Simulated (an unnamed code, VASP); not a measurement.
# TaP in two plane-wave programs

Aim: how closely do two programs agree when they are given the same cell, functional and k mesh? The cell is taken from a series of VASP runs on this material, whose earlier steps may have relaxed, scaled or displaced it; both programs get it as it stands.

Program: the unnamed code. Level of theory: plane waves, with VASP 6.6.1 beside it; zone-centre phonons at PBEsol. Results are calculated unless marked as measured.

## Step 1: Starting point

Symmetry: I4_1md, No. 109, tetragonal system. Conventional cell: a = 3.311 Å, b = 3.311 Å, c = 11.283 Å, α = 90.00°, β = 90.00°, γ = 90.00°. Nearest to Ta lie 6 P at 2.51 to 2.52 Å. Nearest to P lie 6 Ta at 2.51 to 2.52 Å. Farther neighbours are not listed.

As a file:

```cif
data_structure
_symmetry_space_group_name_H-M 'P 1'
_symmetry_Int_Tables_number 1
_cell_length_a 6.1080
_cell_length_b 6.1080
_cell_length_c 6.1080
_cell_angle_alpha 148.547
_cell_angle_beta 148.547
_cell_angle_gamma 45.078
_cell_volume 61.85
loop_
_atom_site_label
_atom_site_type_symbol
_atom_site_fract_x
_atom_site_fract_y
_atom_site_fract_z
_atom_site_occupancy
Ta1 Ta 0.74937 0.74937 0.00000 1
Ta2 Ta 0.49937 0.99937 0.50000 1
P3 P 0.16663 0.16663 0.00000 1
P4 P 0.91663 0.41663 0.50000 1
```

## Step 2: unnamed code: zone-centre phonons, PBEsol

The unnamed code runs on its default PAW (the set named soft_2) files.

Second derivatives magnify differences that forces hide, and they need a tight electronic threshold.

input.yaml

```yaml
crystal:
  lattice:
    - [-1.6555521585, 1.6555521585, 5.6414966145]
    - [1.6555521585, -1.6555521585, 5.6414966145]
    - [1.6555521585, 1.6555521585, -5.6414966145]
  atoms:
    - { symbol: Ta, position: [0.7493740882, 0.7493740882, 0.0] }
    - { symbol: Ta, position: [0.4993740882, 0.9993740882, 0.5] }
    - { symbol: P, position: [0.1666279018, 0.1666279018, 0.0] }
    - { symbol: P, position: [0.9166279018, 0.4166279018, 0.5] }
hamiltonian:
  xc: pbesol
  pseudopotentials: { kind: paw }
kpoints:
  mp_grid: { grid: [14, 14, 14] }
scf:
  occupations: { method: gaussian, width: 0.05 }
phonons:
  method: dfpt
  qpoints: [[0, 0, 0]]
```

Command:

```bash
$ dft run input.yaml --threads 4 --pin off --max-ram 9216MiB --backend cpu --events-out ev --progress --plain --runs-dir out
```

Numbers of over 12 decimals in the logs are rounded to 6 here.

What it wrote:

```text
zone centre: on kpoints.mp_grid the ground state, and the responses unless they are solved on pairs of k-points, stand on 428 of the mesh's 2744 k-points, reduced under 4 symmetry operations, with k and −k counted as one. Each operation leaves every solved displacement unchanged or reverses it
Engine: dft, aarch64-unknown-linux-gnu
Pseudopotentials: kind: paw
Pseudopotential: Ta, paw, valence charge 13, recommended cutoff 420 eV (normal), Ta.paw
Pseudopotential: P, paw, valence charge 5, recommended cutoff 420 eV (normal), P.paw
Functional definition: PBEsol
  exchange = pbesol_x
  correlation = pbesol_c
Crystal: 4 atoms, lattice volume = 61.850 Å³
Basis set: ecut = 420 eV, 1215 PW (Γ), exchange–correlation on 96×96×96 points (8 copies of the dense FFT grid, shifted against one another)
Bands: 22, of which v1, the nominal top of the filled ones, is band 18 counted from 1 (17 counted from 0)
Symmetry: 8 space group operations
k-points: 428 of 2744 (irreducible under 4 space group operations, time reversal used)
Non-local potential: Ta, projectors of the file, l = 0: 3, l = 1: 2, l = 2: 2, l = 3: 1
Non-local potential: P, projectors of the file, l = 0: 2, l = 1: 2, l = 2: 2
PAW form: soft (Blöchl's): semilocal exchange-correlation on the pseudo side does not see the compensation charge
PAW frozen core: Ta, regenerated for the run's functional, and the local potential with it (the file was generated under x = pbe(κ = 0.804, μ = 0.219515), c = pbe(β = 0.066725))
PAW frozen core: P, regenerated for the run's functional, and the local potential with it (the file was generated under x = pbe(κ = 0.804, μ = 0.219515), c = pbe(β = 0.066725))
PAW one-centre angular grid: Ta, 590 points (default); XC on 64 Gauss nodes
PAW one-centre angular grid: P, 110 points (default); XC on 64 Gauss nodes
Initial density: superposition of atomic densities (neutral atoms: chi_scale 0, normalization atom), corrected by the library's trained network
Initial wavefunctions: pseudopotential atomic-orbital guess
Functional: x = pbesol(κ = 0.804, μ = 0.123457), c = pbesol(β = 0.046)
SCF iter   1: F=—  HF=-21097.221068 eV  |F-HF|=—  |Δ(HF+E_count)|=         —  Δρ=7.11e-3  dr2=1.61e-2  ethr=1.77e-3  ⟨swp⟩=5.9  Hψ=48202  notcnv=0
preconditioner: auto → Kerker (q_TF=auto, 2.493 Å⁻¹)  [metal: Δε(μ)=0.035 eV  Ē_g=7.286 eV  σ=0.050 eV  W_gap=0.38  n_scr=12 (ndim 8)  ℏωp=21.1 eV  f_vac=0.000  D(μ)=0.37/eV (n_scr^D=0)]
SCF iter   2: F=—  HF=-21097.220502 eV  |F-HF|=—  |Δ(HF+E_count)|=   5.66e-4  Δρ=4.13e-3  dr2=5.49e-3  ethr=4.46e-5  ⟨swp⟩=1.1  Hψ=12878  notcnv=0
SCF iter   3: F=—  HF=-21097.220199 eV  |F-HF|=—  |Δ(HF+E_count)|=   3.03e-4  Δρ=4.34e-4  dr2=1.21e-4  ethr=1.52e-5  ⟨swp⟩=2.8  Hψ=13890  notcnv=0
SCF iter   4: F=—  HF=-21097.220169 eV  |F-HF|=—  |Δ(HF+E_count)|=   2.99e-5  Δρ=1.08e-4  dr2=5.89e-6  ethr=3.36e-7  ⟨swp⟩=2.7  Hψ=14261  notcnv=0
SCF iter   5: F=—  HF=-21097.220170 eV  |F-HF|=—  |Δ(HF+E_count)|=   8.59e-7  Δρ=1.56e-5  dr2=1.26e-7  ethr=1.64e-8  ⟨swp⟩=2.2  Hψ=13294  notcnv=0
SCF iter   6: F=—  HF=-21097.220154 eV  |F-HF|=—  |Δ(HF+E_count)|=   1.67e-5  Δρ=2.69e-6  dr2=3.49e-9  ethr=3.49e-10  ⟨swp⟩=2.5  Hψ=15647  notcnv=0
SCF iter   7: F=—  HF=-21097.220154 eV  |F-HF|=—  |Δ(HF+E_count)|=  5.20e-10  Δρ=4.08e-7  dr2=8.62e-11  ethr=9.69e-12  ⟨swp⟩=2.2  Hψ=14508  notcnv=0
SCF iter   8: F=-21097.220154 eV  HF=-21097.220154 eV  |F-HF|=7.28e-12  |Δ(HF+E_count)|=  3.64e-12  Δρ=7.08e-8  dr2=3.58e-12  ethr=1.00e-12  ⟨swp⟩=6.0  Hψ=42380  notcnv=0
SCF 1 converged in 8 iterations: F = -21097.220154 eV  dr2 = 3.58e-12
  greatest PAW one-centre occupation: 1.000 electrons in one spin orbital (limit 2), on the Ta atom at site 1 (counted from 0), in its partial waves of l = 0
DFPT response loops at Γ: preconditioner auto → Kerker (q_TF=auto, 2.493 Å⁻¹) (partly filled bands, converged f_vac=0.000); β = 1.00, the filter's whole step (`scf.mixing.beta` (0.50) is not read by the response loops under this deck's `scf.mixing.preconditioner`; to damp them name `kerker` or `kerker_dos`, under which they read `scf.mixing.beta`, and type it under 1.00, their step now; both keys bind the ground state too); Broyden in place of MSR1
SCF converged after 8 iterations
Free energy (F): -21097.220154 eV
Harris-Foulkes:  -21097.220154 eV  (|F-HF|=7.28e-12)
Internal energy: -21097.219675 eV  (E = F + TS)
E sigma→0 (E₀):  -21097.219914 eV
Entropy (-TS):   -0.000479 eV (-0.120 meV/atom)
Fermi energy:    16.225332 eV
--- Per-component energies (eV) ---
  E_band       = -201.631043
  E_kinetic    = 882.220969
  E_local      = -1390.795876  (includes V_loc(G=0)·N_el)
  E_nonlocal   = 102.590830
  E_hartree    = 493.730675
  E_xc         = -561.314032
  E_vxc        = -535.956687  (∫ρ·V_xc dr)
  E_paw        = -17654.248596  (= ΣΔE_a)
  E_vpaw       = -247.151904  (= ΣTr[D̂ρ^β])
  E_aug_tail   = 0.000309  (compensation charges beyond the density's cutoff)
  E_ewald      = -2969.923438
  E_core_change = 0.519485  (= ΣΔE_core)
  E_smearing   = -0.000479  (= −TS)
  E_closure    = 0.000000  (closes the sum)
  Σ components = -21097.220154   (vs F -21097.220154, Δ=0.00e0)
--- Band table (eV; the first three rows and the last of 428) ---
  k-point 0: bands = [... 14 lower, 13.6803, 14.2319, 14.6073, 14.6073, 17.2649, 18.2630, 18.8854, 19.5123]
  k-point 1: bands = [... 14 lower, 13.6024, 14.0612, 14.6369, 14.8275, 16.9904, 17.8190, 19.0604, 19.1182]
  k-point 2: bands = [... 14 lower, 13.1653, 14.2646, 15.0508, 15.1918, 16.5841, 16.9331, 18.7344, 19.5074]
  k-point 427: bands = [... 14 lower, 13.1966, 13.1966, 15.3581, 15.3581, 17.7237, 17.7237, 19.1147, 19.1147]
--- Phonons (Γ-DFPT): 6 representative perturbations + reference, on 428 of 2744 k-points (Σ response iterations 18) ---
  k mesh reduced under 4 symmetry operations, with k and −k counted as one. Each operation leaves every solved displacement unchanged or reverses it
  ASR residual: 1.946e-5 → 0.000e0 eV/Å²; symmetrization residual: 2.847e-6 eV/Å²
  ASR residual per site (eV/Å²): 1.95e-5 1.95e-5 5.52e-6 5.52e-6
  Γ frequencies (cm⁻¹): 0.00 0.00 0.00 143.45 143.45 189.17 333.10 333.10 371.35 373.11 373.11 409.46
  non-analytic LO–TO correction: not included (Born effective charges unavailable; polar crystals: no LO–TO splitting at Γ)
--- Phonons (arbitrary-q DFPT): 1 explicit q-point ---
  q = [0, 0, 0] (of the zone-centre solve; hermiticity 3.05e-7, symmetrization 1.04e-14): -0.00 0.00 0.00 143.45 143.45 189.17 333.10 333.10 371.35 373.11 373.11 409.46
  sum rule: each row above includes the acoustic sum rule's correction from the zone centre's row sums; it moved no ω² by more than (0.22 cm⁻¹)²
```

It took 3.5 min on 4 threads of Arm Neoverse V1, shared host; peak memory 2.2 GiB; 13 min of CPU time.

The column dr2 measures how far the density is from self-consistency, as an energy; F and HF (Harris–Foulkes) agree once it is small.

## Step 3: VASP: zone-centre phonons, PBEsol

The same cell, functional, mesh and smearing now go to VASP, with its own data sets and cutoff.

Lines of VASP's logs that name or quote its potential files are left out.

INCAR

```
SYSTEM = TaP
PREC = Accurate
ENCUT = 450
EDIFF = 1E-08
NELM = 100
ISMEAR = 0
SIGMA = 0.05
LREAL = .FALSE.
ALGO = Normal
GGA = PS
NBANDS = 22
LASPH = .TRUE.
LORBIT = 11
LWAVE = .FALSE.
LCHARG = .FALSE.
KPAR = 8
IBRION = 8
ISIF = 2
```

POSCAR

```
TaP
1.0
   -1.6555521585      1.6555521585      5.6414966145
    1.6555521585     -1.6555521585      5.6414966145
    1.6555521585      1.6555521585     -5.6414966145
Ta P
2 2
Direct
    0.7493740882      0.7493740882      0.0000000000
    0.4993740882      0.9993740882      0.5000000000
    0.1666279018      0.1666279018      0.0000000000
    0.9166279018      0.4166279018      0.5000000000
```

KPOINTS

```
Automatic mesh
0
Gamma
14 14 14
0 0 0
```

Potentials, in the order of the species: Ta_pv and P (PBE family, release 64).

Command:

```bash
$ mpirun -np 8 vasp_std
```

What it wrote:

```text
[banner, memory and clock lines left out]
running    8 mpi-ranks, on    1 nodes
 distrk:  each k-point on    1 cores,    8 groups
 distr:  one band on    1 cores,    1 groups

 POSCAR found type information on POSCAR TaP
 POSCAR found :  2 types and       4 ions
|                                                                             |
|           W    W    AA    RRRRR   N    N  II  N    N   GGGG   !!!           |
|           W    W   A  A   R    R  NN   N  II  NN   N  G    G  !!!           |
|           W    W  A    A  R    R  N N  N  II  N N  N  G       !!!           |
|           W WW W  AAAAAA  RRRRR   N  N N  II  N  N N  G  GGG   !            |
|           WW  WW  A    A  R   R   N   NN  II  N   NN  G    G                |
|           W    W  A    A  R    R  N    N  II  N    N   GGGG   !!!           |
|                                                                             |
|     For optimal performance we recommend to set                             |
|       NCORE = 2 up to number-of-cores-per-socket                            |
|     NCORE specifies how many cores store one orbital (NPAR=cpu/NCORE).      |
|     This setting can greatly improve the performance of VASP for DFT.       |
|     The default, NCORE=1 might be grossly inefficient on modern             |
|     multi-core architectures or massively parallel machines. Do your        |
|     Unfortunately you need to use the default for GW and RPA                |
|     calculations (for HF NCORE is supported but not extensively tested      |
|     yet).                                                                   |
|                                                                             |

|                                                                             |
|               ----> ADVICE to this user running VASP <----                  |
|                                                                             |
|     You enforced a specific xc type in the INCAR file but a different       |
|     [... a line on the potential file left out ...]
|     I HOPE YOU KNOW WHAT YOU ARE DOING!                                     |
|                                                                             |

 LDA part: xc-table for (Slater+PW92), standard interpolation
 POSCAR, INCAR and KPOINTS ok, starting setup
 FFT: planning ... GRIDC
 FFT: planning ... GRID_SOFT
 FFT: planning ... GRID
 WAVECAR not read
 entering main loop
       N       E                     dE             d eps       ncg     rms          rms(c)
DAV:   1     0.218430071536E+03    0.21843E+03   -0.15680E+04 10752   0.128E+03
DAV:   2    -0.331745026192E+02   -0.25160E+03   -0.24174E+03 12418   0.357E+02
DAV:   3    -0.425772519369E+02   -0.94027E+01   -0.91723E+01 14030   0.624E+01
DAV:   4    -0.427303300056E+02   -0.15308E+00   -0.15258E+00 13186   0.798E+00
DAV:   5    -0.427338265709E+02   -0.34966E-02   -0.34940E-02 13920   0.106E+00    0.265E+01
DAV:   6    -0.408544573388E+02    0.18794E+01   -0.56369E+00 13270   0.149E+01    0.120E+01
DAV:   7    -0.407365647573E+02    0.11789E+00   -0.57146E-01 14972   0.488E+00    0.338E+00
DAV:   8    -0.407165623975E+02    0.20002E-01   -0.50075E-02 13124   0.111E+00    0.270E-01
DAV:   9    -0.407162123237E+02    0.35007E-03   -0.38119E-03 13506   0.328E-01    0.131E-01
DAV:  10    -0.407161790895E+02    0.33234E-04   -0.37652E-04 12948   0.167E-01    0.216E-02
DAV:  11    -0.407161740365E+02    0.50531E-05   -0.18412E-05 13574   0.329E-02    0.175E-02
DAV:  12    -0.407161718180E+02    0.22184E-05   -0.56472E-06 12994   0.186E-02    0.371E-03
DAV:  13    -0.407161718167E+02    0.12924E-08   -0.26311E-07 13534   0.379E-03    0.918E-04
DAV:  14    -0.407161717889E+02    0.27865E-07   -0.65837E-09  8974   0.667E-04    0.688E-04
DAV:  15    -0.407161718123E+02   -0.23445E-07   -0.51342E-09  9190   0.597E-04    0.854E-05
DAV:  16    -0.407161718122E+02    0.13915E-09   -0.14297E-09  8152   0.234E-04
   1 F= -.40716172E+02 E0= -.40715932E+02  d E =-.479863E-03
 Linear response reoptimize wavefunctions to high precision
DAV:   1    -0.407161718129E+02   -0.73078E-09   -0.30492E-10  8554   0.112E-04
DAV:   2    -0.407161718128E+02    0.54570E-10   -0.80192E-11  7630   0.478E-05
 Linear response DOF=           6
 Linear response progress:
  Degree of freedom:   1/  6
       N       E                     dE             d eps       ncg     rms          rms(c)
RMM:   1    -0.148962584544E+00   -0.14896E+00    0.12027E+01 32903   0.242E+01
RMM:   2    -0.180593912518E+00   -0.31631E-01   -0.39857E-02 51240   0.144E+00    0.120E-01
RMM:   3    -0.180451224465E+00    0.14269E-03   -0.49802E-03 60940   0.284E-01    0.666E-02
RMM:   4    -0.179990778810E+00    0.46045E-03   -0.43823E-04 65727   0.110E-01    0.189E-02
RMM:   5    -0.179878742627E+00    0.11204E-03   -0.49020E-05 68492   0.245E-02    0.899E-03
RMM:   6    -0.179801012908E+00    0.77730E-04   -0.11823E-05 64838   0.944E-03    0.756E-04
RMM:   7    -0.179800062926E+00    0.94998E-06   -0.39149E-06 68652   0.315E-03    0.418E-04
RMM:   8    -0.179800565817E+00   -0.50289E-06   -0.32708E-06 65772   0.139E-03    0.155E-04
RMM:   9    -0.179800758544E+00   -0.19273E-06   -0.15124E-06 70376   0.721E-04    0.772E-05
RMM:  10    -0.179801133346E+00   -0.37480E-06   -0.17699E-06 69030   0.400E-04    0.287E-05
[...]
Linear response progress:
  Degree of freedom:   3/  6
       N       E                     dE             d eps       ncg     rms          rms(c)
RMM:   1    -0.173133692335E+00   -0.17313E+00    0.13094E+01 19001   0.249E+01
RMM:   2    -0.207041368871E+00   -0.33908E-01   -0.47304E-02 29517   0.155E+00    0.147E-01
RMM:   3    -0.206631894235E+00    0.40947E-03   -0.63406E-03 35228   0.324E-01    0.844E-02
RMM:   4    -0.206307354778E+00    0.32454E-03   -0.70322E-04 38341   0.123E-01    0.506E-02
RMM:   5    -0.206025721678E+00    0.28163E-03   -0.19194E-04 37744   0.575E-02    0.219E-02
RMM:   6    -0.205964102830E+00    0.61619E-04   -0.31015E-05 38672   0.227E-02    0.132E-02
RMM:   7    -0.205880510162E+00    0.83593E-04   -0.16588E-05 40053   0.124E-02    0.257E-03
RMM:   8    -0.205877359434E+00    0.31507E-05   -0.12046E-05 35695   0.609E-03    0.864E-04
RMM:   9    -0.205873315320E+00    0.40441E-05   -0.51812E-06 38533   0.228E-03    0.289E-04
RMM:  10    -0.205872791006E+00    0.52431E-06   -0.34699E-06 40073   0.986E-04    0.151E-04
RMM:  11    -0.205873015775E+00   -0.22477E-06   -0.18936E-06 41421   0.451E-04    0.422E-05
RMM:  12    -0.205873142996E+00   -0.12722E-06   -0.14704E-06 38022   0.296E-04    0.271E-05
RMM:  13    -0.205873174210E+00   -0.31214E-07   -0.65673E-07 38549   0.167E-04    0.104E-05
RMM:  14    -0.205873239455E+00   -0.65245E-07   -0.55141E-07 41350   0.110E-04    0.404E-06
RMM:  15    -0.205873211970E+00    0.27485E-07   -0.18734E-07 38063   0.755E-05    0.340E-06
RMM:  16    -0.205873228751E+00   -0.16781E-07   -0.19070E-07 39116   0.545E-05    0.285E-06
RMM:  17    -0.205873195098E+00    0.33652E-07   -0.74722E-08 38237   0.453E-05    0.666E-06
RMM:  18    -0.205873247415E+00   -0.52316E-07   -0.68227E-08 36806   0.420E-05    0.136E-06
RMM:  19    -0.205873239808E+00    0.76065E-08   -0.63547E-09 39910   0.309E-05    0.204E-06
 first order change of Fermi-energy  -0.93505E-01
 force on displaced ion       1 direction 3 :   0.000  -0.000 -18.706
 Linear response progress:
  Degree of freedom:   4/  6
       N       E                     dE             d eps       ncg     rms          rms(c)
RMM:   1    -0.476740666667E-01   -0.47674E-01    0.31654E-02 74321   0.135E+00
RMM:   2    -0.463801311646E-01    0.12939E-02   -0.24383E-03 54999   0.256E-01    0.111E-01
RMM:   3    -0.465687943703E-01   -0.18866E-03   -0.39023E-04 55730   0.970E-02    0.595E-02
RMM:   4    -0.468745657141E-01   -0.30577E-03   -0.18069E-04 57640   0.596E-02    0.168E-02
RMM:   5    -0.468654418875E-01    0.91238E-05   -0.17372E-05 58631   0.216E-02    0.456E-03
RMM:   6    -0.468721230799E-01   -0.66812E-05   -0.16964E-06 58394   0.576E-03    0.310E-03
RMM:   7    -0.468696347873E-01    0.24883E-05   -0.19897E-07 59604   0.215E-03    0.433E-04
RMM:   8    -0.468717287789E-01   -0.20940E-05   -0.40980E-08 61431   0.754E-04    0.227E-04
RMM:   9    -0.468720690977E-01   -0.34032E-06    0.28469E-08 62412   0.267E-04    0.456E-05
RMM:  10    -0.468720925830E-01   -0.23485E-07    0.27516E-08 61897   0.800E-05    0.255E-05
RMM:  11    -0.468719753668E-01    0.11722E-06    0.75161E-09 62277   0.357E-05    0.982E-06
RMM:  12    -0.468719586466E-01    0.16720E-07   -0.19364E-08 64748   0.179E-05    0.281E-06
RMM:  13    -0.468719702607E-01   -0.11614E-07   -0.12802E-08 54884   0.104E-05    0.295E-06
RMM:  14    -0.468719676521E-01    0.26086E-08   -0.52419E-09 47347   0.863E-06    0.381E-07
 first order change of Fermi-energy  -0.63444E-03
 force on displaced ion       3 direction 1 : -11.157   0.000  -0.000
 Linear response progress:
  Degree of freedom:   5/  6
       N       E                     dE             d eps       ncg     rms          rms(c)
RMM:   1    -0.499336516534E-01   -0.49934E-01    0.38111E-02 73734   0.148E+00
RMM:   2    -0.490781480014E-01    0.85550E-03   -0.31414E-03 54709   0.299E-01    0.167E-01
RMM:   3    -0.492804841714E-01   -0.20234E-03   -0.85486E-04 55643   0.140E-01    0.827E-02
RMM:   4    -0.497800600838E-01   -0.49958E-03   -0.40749E-04 59748   0.881E-02    0.239E-02
RMM:   5    -0.497582014877E-01    0.21859E-04   -0.36195E-05 59085   0.316E-02    0.606E-03
RMM:   6    -0.497869441856E-01   -0.28743E-04   -0.47833E-06 57605   0.102E-02    0.415E-03
RMM:   7    -0.497830186820E-01    0.39255E-05   -0.28748E-07 61026   0.363E-03    0.789E-04
RMM:   8    -0.497824084344E-01    0.61025E-06   -0.95924E-08 58891   0.102E-03    0.444E-04
RMM:   9    -0.497838845227E-01   -0.14761E-05    0.92882E-09 61857   0.403E-04    0.699E-05
RMM:  10    -0.497835933892E-01    0.29113E-06    0.21402E-08 63788   0.108E-04    0.451E-05
RMM:  11    -0.497833871906E-01    0.20620E-06   -0.15874E-08 61331   0.444E-05    0.770E-06
RMM:  12    -0.497834118707E-01   -0.24680E-07   -0.19356E-08 62438   0.187E-05    0.457E-06
RMM:  13    -0.497834494869E-01   -0.37616E-07   -0.21179E-09 63188   0.128E-05    0.694E-06
RMM:  14    -0.497834352721E-01    0.14215E-07    0.44578E-09 59771   0.927E-06    0.605E-07
RMM:  15    -0.497834320963E-01    0.31758E-08   -0.40455E-09 43388   0.755E-06    0.604E-07
 first order change of Fermi-energy  -0.82900E-03
 force on displaced ion       3 direction 2 :   0.000 -14.713   0.000
 Linear response progress:
  Degree of freedom:   6/  6
       N       E                     dE             d eps       ncg     rms          rms(c)
RMM:   1    -0.632191987796E-01   -0.63219E-01    0.56891E-02 44718   0.147E+00
RMM:   2    -0.607868048352E-01    0.24324E-02   -0.34227E-03 31345   0.324E-01    0.246E-01
RMM:   3    -0.607671458918E-01    0.19659E-04   -0.13796E-03 33566   0.176E-01    0.178E-01
RMM:   4    -0.607541145066E-01    0.13031E-04   -0.22178E-04 32319   0.749E-02    0.108E-01
RMM:   5    -0.609251248159E-01   -0.17101E-03   -0.54080E-05 33873   0.372E-02    0.817E-03
RMM:   6    -0.609054322406E-01    0.19693E-04   -0.64644E-06 32596   0.113E-02    0.465E-03
RMM:   7    -0.608926902060E-01    0.12742E-04   -0.71058E-07 35720   0.437E-03    0.151E-03
RMM:   8    -0.608948379441E-01   -0.21477E-05   -0.52528E-08 34145   0.132E-03    0.664E-04
RMM:   9    -0.608945657463E-01    0.27220E-06    0.11336E-07 36249   0.448E-04    0.119E-04
RMM:  10    -0.608947942397E-01   -0.22849E-06    0.16259E-08 35043   0.150E-04    0.512E-05
RMM:  11    -0.608947991754E-01   -0.49358E-08    0.48560E-08 36925   0.557E-05    0.105E-05
 first order change of Fermi-energy   0.93689E-01
 force on displaced ion       3 direction 3 :   0.000   0.000 -16.317
 Linear response finished
```

[end of part 1 of 2]

[Lines on the potential files, build, host, timing and source positions are cut from VASP's logs without a mark.]

[Logs are printed without paths, hosts, clocks, repeated set-up lines and the standing remarks that a program may print on its own settings, such as how far it seeks lower states.]

[Hosts, paths, dates, database ids (printed as entryN), source tags and the programs' standing remarks are cut or masked in the printed files.]
